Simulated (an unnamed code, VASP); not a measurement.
# Cr2HgS4: VASP beside the unnamed code, part 2 of 2

Wanted: the spread between two codes on one cell, functional and k mesh.

VASP 6.6.1 and the unnamed code.

So far. Step 2 (unnamed code: single point, PBE, DFT+U): The run ends at a pressure of 3.20 GPa, with forces up to 0.10 eV/Å.

## 3. VASP: single point, PBE, DFT+U

Level of this step: PBE, DFT+U (Cr d 3.5 eV), spin-polarised from a ferromagnetic start; plane waves and PAW (Cr_pv, Hg, S) (VASP).

The same cell, functional, mesh and smearing now go to VASP, with its own data sets and cutoff.

Lines of VASP's logs that name or quote its potential files are left out.

The input, INCAR:

```
SYSTEM = Cr2HgS4
PREC = Normal
ENCUT = 350
EDIFF = 1E-06
NELM = 150
ISMEAR = -1
SIGMA = 0.1
LREAL = .FALSE.
ALGO = Normal
GGA = PE
NBANDS = 77
ISPIN = 2
MAGMOM = 3 3 3 3 0 0 0 0 0 0 0 0 0 0
LDAU = .TRUE.
LDAUTYPE = 2
LDAUL = 2 -1 -1
LDAUU = 3.5 0 0
LDAUJ = 0 0 0
LDAUPRINT = 1
LASPH = .TRUE.
LMAXMIX = 4
LORBIT = 11
LWAVE = .FALSE.
LCHARG = .TRUE.
KPAR = 4
AMIX = 0.2
BMIX = 1E-04
AMIX_MAG = 0.8
BMIX_MAG = 1E-04
```

The input, POSCAR:

```
Cr2HgS4
1.0
    0.0000000000      5.1502455600      5.1502455600
    5.1502455600      0.0000000000      5.1502455600
    5.1502455600      5.1502455600      0.0000000000
Cr Hg S
4 2 8
Direct
    0.1250000000      0.1250000000      0.1250000000
    0.6250000000      0.1250000000      0.1250000000
    0.1250000000      0.1250000000      0.6250000000
    0.1250000000      0.6250000000      0.1250000000
    0.5000000000      0.5000000000      0.5000000000
    0.7500000000      0.7500000000      0.7500000000
    0.8909255100      0.3272234700      0.8909255100
    0.3590744900      0.3590744900      0.9227765300
    0.3590744900      0.3590744900      0.3590744900
    0.9227765300      0.3590744900      0.3590744900
    0.8909255100      0.8909255100      0.8909255100
    0.3272234700      0.8909255100      0.8909255100
    0.3590744900      0.9227765300      0.3590744900
    0.8909255100      0.8909255100      0.3272234700
```

The input, KPOINTS:

```
Automatic mesh
0
Gamma
6 6 6
0 0 0
```

Potentials, in the order of the species: Cr_pv, Hg and S (PBE family, release 64).

The run is started by

```bash
$ mpirun -np 4 vasp_std
```

Numbers of over 12 decimals in the logs are rounded to 6 here.

The log of the run:

```text
[banner, memory and clock lines left out]
running    4 mpi-ranks, on    1 nodes
 distrk:  each k-point on    1 cores,    4 groups
 distr:  one band on    1 cores,    1 groups

 POSCAR found type information on POSCAR CrHgS
 POSCAR found :  3 types and      14 ions
 LDA part: xc-table for (Slater+PW92), standard interpolation
 POSCAR, INCAR and KPOINTS ok, starting setup
 FFT: planning ... GRIDC
 FFT: planning ... GRID_SOFT
 FFT: planning ... GRID
 WAVECAR not read
 entering main loop
       N       E                     dE             d eps       ncg     rms          rms(c)
DAV:   1     0.101638203979E+04    0.10164E+04   -0.49841E+04  5616   0.114E+03
DAV:   2     0.277147826831E+02   -0.98867E+03   -0.93691E+03  5328   0.354E+02
DAV:   3    -0.714583549701E+02   -0.99173E+02   -0.96818E+02  6088   0.110E+02
DAV:   4    -0.748101268694E+02   -0.33518E+01   -0.33270E+01  5947   0.198E+01
DAV:   5    -0.748927450795E+02   -0.82618E-01   -0.82568E-01  6406   0.324E+00    0.319E+01
DAV:   6    -0.703621689103E+02    0.45306E+01   -0.33441E+01  6530   0.303E+01    0.211E+01
DAV:   7    -0.707143012936E+02   -0.35213E+00   -0.48779E+00  5899   0.116E+01    0.180E+01
DAV:   8    -0.708327801871E+02   -0.11848E+00   -0.19587E+00  5830   0.590E+00    0.130E+01
DAV:   9    -0.709264818980E+02   -0.93702E-01   -0.49644E-01  5679   0.398E+00    0.376E+00
DAV:  10    -0.709404980987E+02   -0.14016E-01   -0.33174E-02  5968   0.110E+00    0.139E+00
DAV:  11    -0.709430362396E+02   -0.25381E-02   -0.96808E-03  5886   0.556E-01    0.687E-01
DAV:  12    -0.709435190813E+02   -0.48284E-03   -0.49611E-03  5747   0.272E-01    0.330E-01
DAV:  13    -0.709439321259E+02   -0.41304E-03   -0.13165E-03  5792   0.158E-01    0.194E-01
DAV:  14    -0.709440201736E+02   -0.88048E-04   -0.20463E-04  6315   0.782E-02    0.125E-01
DAV:  15    -0.709440591864E+02   -0.39013E-04   -0.92276E-05  5787   0.370E-02    0.435E-02
DAV:  16    -0.709440710326E+02   -0.11846E-04   -0.23447E-05  5912   0.207E-02    0.143E-02
DAV:  17    -0.709440722357E+02   -0.12031E-05   -0.33415E-06  4723   0.939E-03    0.921E-03
DAV:  18    -0.709440721626E+02    0.73102E-07   -0.74610E-07  3003   0.427E-03
   1 F= -.70944072E+02 E0= -.70942473E+02  d E =-.319900E-02  mag=    11.9946
```

OUTCAR, selected parts (step 3):

```text
ion  position               nearest neighbor table
   1  0.125  0.125  0.125-   7 2.42   8 2.42  10 2.42  12 2.42  13 2.42  14 2.42
   2  0.625  0.125  0.125-   9 2.42  11 2.42   7 2.42   8 2.42  13 2.42  14 2.42
   3  0.125  0.125  0.625-   9 2.42  11 2.42  10 2.42   7 2.42  12 2.42  13 2.42
   4  0.125  0.625  0.125-   9 2.42  11 2.42  10 2.42   8 2.42  12 2.42  14 2.42
   5  0.500  0.500  0.500-   8 2.51  10 2.51  13 2.51   9 2.51
   6  0.750  0.750  0.750-   7 2.51  12 2.51  14 2.51  11 2.51
   7  0.891  0.327  0.891-   1 2.42   2 2.42   3 2.42   6 2.51
   8  0.359  0.359  0.923-   1 2.42   2 2.42   4 2.42   5 2.51
   9  0.359  0.359  0.359-   2 2.42   3 2.42   4 2.42   5 2.51
  10  0.923  0.359  0.359-   1 2.42   3 2.42   4 2.42   5 2.51
  11  0.891  0.891  0.891-   2 2.42   3 2.42   4 2.42   6 2.51
  12  0.327  0.891  0.891-   1 2.42   3 2.42   4 2.42   6 2.51
  13  0.359  0.923  0.359-   1 2.42   2 2.42   3 2.42   5 2.51
  14  0.891  0.891  0.327-   1 2.42   2 2.42   4 2.42   6 2.51

  LATTYP: Found a face centered cubic cell.
 ALAT       =    10.3004911200

 Subroutine GETGRP returns: Found 48 space group operations
 (whereof 24 operations were pure point group operations)

The static configuration has the point symmetry T_d .
 The point group associated with its full space group is O_h .

 Found     16 irreducible k-points:

   k-points           NKPTS =     16   k-points in BZ     NKDIM =     16   number of bands    NBANDS=     77

   dimension x,y,z NGX =    36 NGY =   36 NGZ =   36
   dimension x,y,z NGXF=    72 NGYF=   72 NGZF=   72

   ENCUT  =  350.0 eV  25.72 Ry    5.07 a.u.  11.11 11.11 11.11*2*pi/ulx,y,z

   NELECT =     120.0000    total number of electrons

 k-points in reciprocal lattice and weights: Automatic mesh
   0.00000000  0.00000000  0.00000000       0.005
   0.16666667  0.00000000  0.00000000       0.037
   0.33333333  0.00000000  0.00000000       0.037
   0.50000000  0.00000000  0.00000000       0.019
   0.16666667  0.16666667  0.00000000       0.028
   0.33333333  0.16666667  0.00000000       0.111
   0.50000000  0.16666667  0.00000000       0.111
  -0.33333333  0.16666667  0.00000000       0.111
  -0.16666667  0.16666667  0.00000000       0.056
[...]
-0.33333333  0.33333333  0.16666667       0.111
  -0.33333333  0.50000000  0.16666667       0.056

atom =   1  type =  1  l = 2

 onsite density matrix

spin component  1

  0.9116 -0.0045  0.0014 -0.0045  0.0000
 -0.0045  0.9116 -0.0007 -0.0045  0.0012
  0.0014 -0.0007  0.4042 -0.0007 -0.0000
 -0.0045 -0.0045 -0.0007  0.9116 -0.0012
  0.0000  0.0012 -0.0000 -0.0012  0.4042

spin component  2

  0.0300  0.0016 -0.0063  0.0016  0.0000
  0.0016  0.0300  0.0031  0.0016 -0.0055
 -0.0063  0.0031  0.1951  0.0031  0.0000
  0.0016  0.0016  0.0031  0.0300  0.0055
  0.0000 -0.0055  0.0000  0.0055  0.1951

 occupancies and eigenvectors

  o =  0.0281  v =  0.0000  0.0000  0.0000  0.0000  0.0000 -0.3577  0.8137 -0.0202 -0.4559  0.0414      0.0000  0.0000  0.0000  0.0000  0.0000  0.0000  0.0000  0.0000  0.0000  0.0000
  o =  0.0281  v =  0.0000  0.0000  0.0000  0.0000  0.0000 -0.7330  0.0567 -0.0414  0.6763 -0.0202      0.0000  0.0000  0.0000  0.0000  0.0000  0.0000  0.0000  0.0000  0.0000  0.0000
  o =  0.0333  v =  0.0000  0.0000  0.0000  0.0000  0.0000 -0.5774 -0.5774 -0.0000 -0.5774  0.0000      0.0000  0.0000  0.0000  0.0000  0.0000  0.0000  0.0000  0.0000  0.0000  0.0000
  o =  0.1955  v =  0.0000  0.0000  0.0000  0.0000  0.0000 -0.0154  0.0374  0.4075 -0.0221 -0.9120      0.0000  0.0000  0.0000  0.0000  0.0000  0.0000  0.0000  0.0000  0.0000  0.0000
  o =  0.1955  v =  0.0000  0.0000  0.0000  0.0000  0.0000  0.0344 -0.0039 -0.9120 -0.0305 -0.4075      0.0000  0.0000  0.0000  0.0000  0.0000  0.0000  0.0000  0.0000  0.0000  0.0000
  o =  0.4042  v =  0.0026 -0.0010 -0.9875 -0.0017 -0.1576  0.0000  0.0000  0.0000  0.0000  0.0000      0.0000  0.0000  0.0000  0.0000  0.0000  0.0000  0.0000  0.0000  0.0000  0.0000
  o =  0.4042  v =  0.0004 -0.0025 -0.1576  0.0021  0.9875  0.0000  0.0000  0.0000  0.0000  0.0000      0.0000  0.0000  0.0000  0.0000  0.0000  0.0000  0.0000  0.0000  0.0000  0.0000
  o =  0.9027  v =  0.5774  0.5774  0.0000  0.5774  0.0000  0.0000  0.0000  0.0000  0.0000  0.0000      0.0000  0.0000  0.0000  0.0000  0.0000  0.0000  0.0000  0.0000  0.0000  0.0000
  o =  0.9161  v = -0.8143  0.3553 -0.0033  0.4590 -0.0002  0.0000  0.0000  0.0000  0.0000  0.0000      0.0000  0.0000  0.0000  0.0000  0.0000  0.0000  0.0000  0.0000  0.0000  0.0000
  o =  0.9161  v = -0.0598  0.7351 -0.0002 -0.6753  0.0033  0.0000  0.0000  0.0000  0.0000  0.0000      0.0000  0.0000  0.0000  0.0000  0.0000  0.0000  0.0000  0.0000  0.0000  0.0000

atom =   2  type =  1  l = 2

 onsite density matrix

[...]
o =  0.9161  v = -0.7889  0.2123  0.0032 -0.5767  0.0008  0.0000  0.0000  0.0000  0.0000  0.0000      0.0000  0.0000  0.0000  0.0000  0.0000  0.0000  0.0000  0.0000  0.0000  0.0000

 average (electrostatic) potential at core
       1 -71.8777       2 -71.8778       3 -71.8778       4 -71.8778       5 -38.4189
       6 -38.4189       7 -86.5673       8 -86.5673       9 -86.5673      10 -86.5673
      11 -86.5673      12 -86.5673      13 -86.5673      14 -86.5673

 E-fermi :   4.8739

 spin component 1
 k-point     1 :       0.0000    0.0000    0.0000
  band No.  band energies     occupation
    ...
     62       2.9437      1.00000
     63       2.9439      1.00000
     64       4.4692      0.98282
     65       4.4692      0.98282
     66       4.4692      0.98282
     67       6.0847      0.00001
     68       6.6188      0.00000
     69       6.8147      0.00000
     70       6.8147      0.00000
     71       6.8150      0.00000
    ...

 k-point     2 :       0.1667    0.0000    0.0000
  band No.  band energies     occupation
    ...
     62       3.0369      1.00000
     63       3.0370      1.00000
     64       4.0290      0.99979
     65       4.4363      0.98758
     66       4.4363      0.98757
     67       5.8956      0.00004
     68       6.7052      0.00000
     69       6.7052      0.00000
     70       6.7778      0.00000
     71       6.7781      0.00000
    ...

 k-point     3 :       0.3333    0.0000    0.0000
  band No.  band energies     occupation
    ...
     62       3.3713      1.00000
     63       3.3713      1.00000
     64       3.3880      1.00000
     65       4.2722      0.99757
     66       4.2722      0.99757
     67       5.7459      0.00016
     68       6.3968      0.00000
     69       6.3969      0.00000
     70       6.5460      0.00000
     71       6.5463      0.00000
    ...

 k-point     4 :       0.5000    0.0000    0.0000
  band No.  band energies     occupation
    ...
     62       3.1430      1.00000
     63       3.7496      0.99999
     64       3.7496      0.99999
     65       3.9899      0.99986
     66       3.9899      0.99986
     67       5.7029      0.00025
     68       6.2857      0.00000
     69       6.2858      0.00000
     70       6.4209      0.00000
     71       6.4212      0.00000
    ...

 k-point     5 :       0.1667    0.1667    0.0000
  band No.  band energies     occupation
    ...
     62       2.9766      1.00000
     63       2.9766      1.00000
     64       3.9496      0.99990
     65       4.3910      0.99206
     66       4.3910      0.99206
     67       5.7996      0.00010
     68       6.6061      0.00000
     69       6.6463      0.00000
     70       6.6463      0.00000
     71       6.8301      0.00000
    ...

 k-point     6 :       0.3333    0.1667    0.0000
  band No.  band energies     occupation
    ...
     62       3.1640      1.00000
     63       3.2421      1.00000
     64       3.4112      1.00000
     65       4.2578      0.99789
     66       4.2759      0.99748
     67       5.6770      0.00033
     68       6.2508      0.00000
     69       6.3790      0.00000
     70       6.5003      0.00000
     71       6.6524      0.00000
    ...

  Total        5.8845154      5.8845154      5.8845154      0.0000000      0.0000000      0.0000000
  in kB       34.5070222     34.5070222     34.5070222      0.0000000      0.0000000      0.0000000
  external PRESSURE =      34.5070222 kB  Pullay stress =       0.0000000 kB

  energy-cutoff  :      350.00
  volume of cell :      273.22
      direct lattice vectors                 reciprocal lattice vectors
     0.000000000  5.150245560  5.150245560    -0.097082750  0.097082750  0.097082750
     5.150245560  0.000000000  5.150245560     0.097082750 -0.097082750  0.097082750
     5.150245560  5.150245560  0.000000000     0.097082750  0.097082750 -0.097082750

 POSITION                                       TOTAL-FORCE (eV/Angst)
 -----------------------------------------------------------------------------------
      1.28756      1.28756      1.28756        -0.000000     -0.000000     -0.000000
      1.28756      3.86268      3.86268        -0.000000     -0.000000     -0.000000
      3.86268      3.86268      1.28756        -0.000000     -0.000000     -0.000000
      3.86268      1.28756      3.86268        -0.000000     -0.000000     -0.000000
      5.15025      5.15025      5.15025        -0.000000     -0.000000     -0.000000
      7.72537      7.72537      7.72537        -0.000000     -0.000000     -0.000000
      6.27377      9.17697      6.27377         0.099044     -0.099044      0.099044
      6.60185      6.60185      3.69864        -0.099044     -0.099044      0.099044
      3.69864      3.69864      3.69864         0.099044      0.099044      0.099044
      3.69864      6.60185      6.60185         0.099044     -0.099044     -0.099044
      9.17697      9.17697      9.17697        -0.099044     -0.099044     -0.099044
      9.17697      6.27377      6.27377        -0.099044      0.099044      0.099044
      6.60185      3.69864      6.60185        -0.099044      0.099044     -0.099044
      6.27377      6.27377      9.17697         0.099044      0.099044     -0.099044
 -----------------------------------------------------------------------------------
    total drift:                                0.000000     -0.000000      0.000000

  FREE ENERGIE OF THE ION-ELECTRON SYSTEM (eV)
  ---------------------------------------------------
  free  energy   TOTEN  =       -70.9440721626 eV

  energy  without entropy=      -70.9408731654  energy(sigma->0) =      -70.94247266

 total charge
# of ion       s       p       d       tot
------------------------------------------
    1        0.285   6.281   3.999  10.565
    2        0.285   6.281   3.999  10.565
    3        0.285   6.281   3.999  10.565
    4        0.285   6.281   3.999  10.565
    5        0.680   0.441   9.388  10.508
    6        0.680   0.441   9.388  10.508
    7        1.329   2.414   0.000   3.743
    8        1.329   2.414   0.000   3.743
    9        1.329   2.414   0.000   3.743
   10        1.329   2.414   0.000   3.743
   11        1.329   2.414   0.000   3.743
   12        1.329   2.414   0.000   3.743
   13        1.329   2.414   0.000   3.743
   14        1.329   2.414   0.000   3.743
--------------------------------------------------
tot         13.135  45.318  34.772  93.225

 magnetization (x)
# of ion       s       p       d       tot
------------------------------------------
    1        0.044   0.043   3.055   3.141
    2        0.044   0.043   3.055   3.141
    3        0.044   0.043   3.055   3.141
    4        0.044   0.043   3.055   3.141
    5        0.009   0.012  -0.012   0.008
    6        0.009   0.012  -0.012   0.008
    7       -0.009  -0.115   0.000  -0.124
    8       -0.009  -0.115   0.000  -0.124
    9       -0.009  -0.115   0.000  -0.124
   10       -0.009  -0.115   0.000  -0.124
   11       -0.009  -0.115   0.000  -0.124
   12       -0.009  -0.115   0.000  -0.124
   13       -0.009  -0.115   0.000  -0.124
   14       -0.009  -0.115   0.000  -0.124
--------------------------------------------------
tot          0.123  -0.726  12.194  11.591

[... 6 further parts left out ...]
```

The run ends at a pressure of 3.45 GPa, with forces up to 0.17 eV/Å.

## 4. Side by side

Known differences besides the PAW data sets themselves: U acts on the PAW sphere in VASP and on atomic orbitals in the unnamed code, so only states and trends compare; the data sets hold 144 valence electrons in the unnamed code (default PAW (the set named soft_2) files) and 120 in VASP; the cutoff is 420 eV in the unnamed code and 350 eV in VASP (PREC = Normal); site moments are counted in spheres of each program's own size. Total energies have different zeros and are not compared.

Both answers:

```tsv
quantity	unnamed code	VASP	difference
pressure (GPa)	3.20	3.45	-0.25
gap on the k mesh (eV)	0.550	0.359	+0.191
total moment (μB)	12.00	11.99	0.00
moment on Cr1 (μB)	2.96	3.14	-0.18
moment on Cr2 (μB)	2.96	3.14	-0.18
moment on Cr3 (μB)	2.96	3.14	-0.18
moment on Cr4 (μB)	2.96	3.14	-0.18
moment on S8 (μB)	-0.15	-0.12	-0.03
moment on S7 (μB)	-0.15	-0.12	-0.03
moment on S10 (μB)	-0.15	-0.12	-0.03
moment on S9 (μB)	-0.15	-0.12	-0.03
```

Forces on 10 of the 14 atoms, picked by the larger force of the two programs (eV/Å; atoms numbered as in POSCAR):

```tsv
atom	unnamed code x, y, z	VASP x, y, z
Hg5	0.000, 0.000, 0.000	0.000, 0.000, 0.000
Hg6	0.000, 0.000, 0.000	0.000, 0.000, 0.000
S7	0.060, -0.060, 0.060	0.099, -0.099, 0.099
S8	-0.060, -0.060, 0.060	-0.099, -0.099, 0.099
S9	0.060, 0.060, 0.060	0.099, 0.099, 0.099
S10	0.060, -0.060, -0.060	0.099, -0.099, -0.099
S11	-0.060, -0.060, -0.060	-0.099, -0.099, -0.099
S12	-0.060, 0.060, 0.060	-0.099, 0.099, 0.099
S13	-0.060, 0.060, -0.060	-0.099, 0.099, -0.099
S14	0.060, 0.060, -0.060	0.099, 0.099, -0.099
```

The forces differ by 30 meV/Å r.m.s., which is 39.8 % of the r.m.s. force of 0.07 eV/Å (both taken over all components).

## 5. Summary of results

- difference in moment on Cr1 (single point, PBE, DFT+U): -0.18 μB

**Reading.** The difference in moment on Cr1 is -0.18 μB (single point, PBE, DFT+U). How closely two codes agree says nothing of how well the functional describes the real material.

[Lines on the potential files, build, host, timing and source positions are cut from VASP's logs without a mark.]

[Logs are printed without paths, hosts, clocks, repeated set-up lines and the standing remarks that a program may print on its own settings, such as how far it seeks lower states.]

[Hosts, paths, dates, database ids (printed as entryN), source tags and the programs' standing remarks are cut or masked in the printed files.]
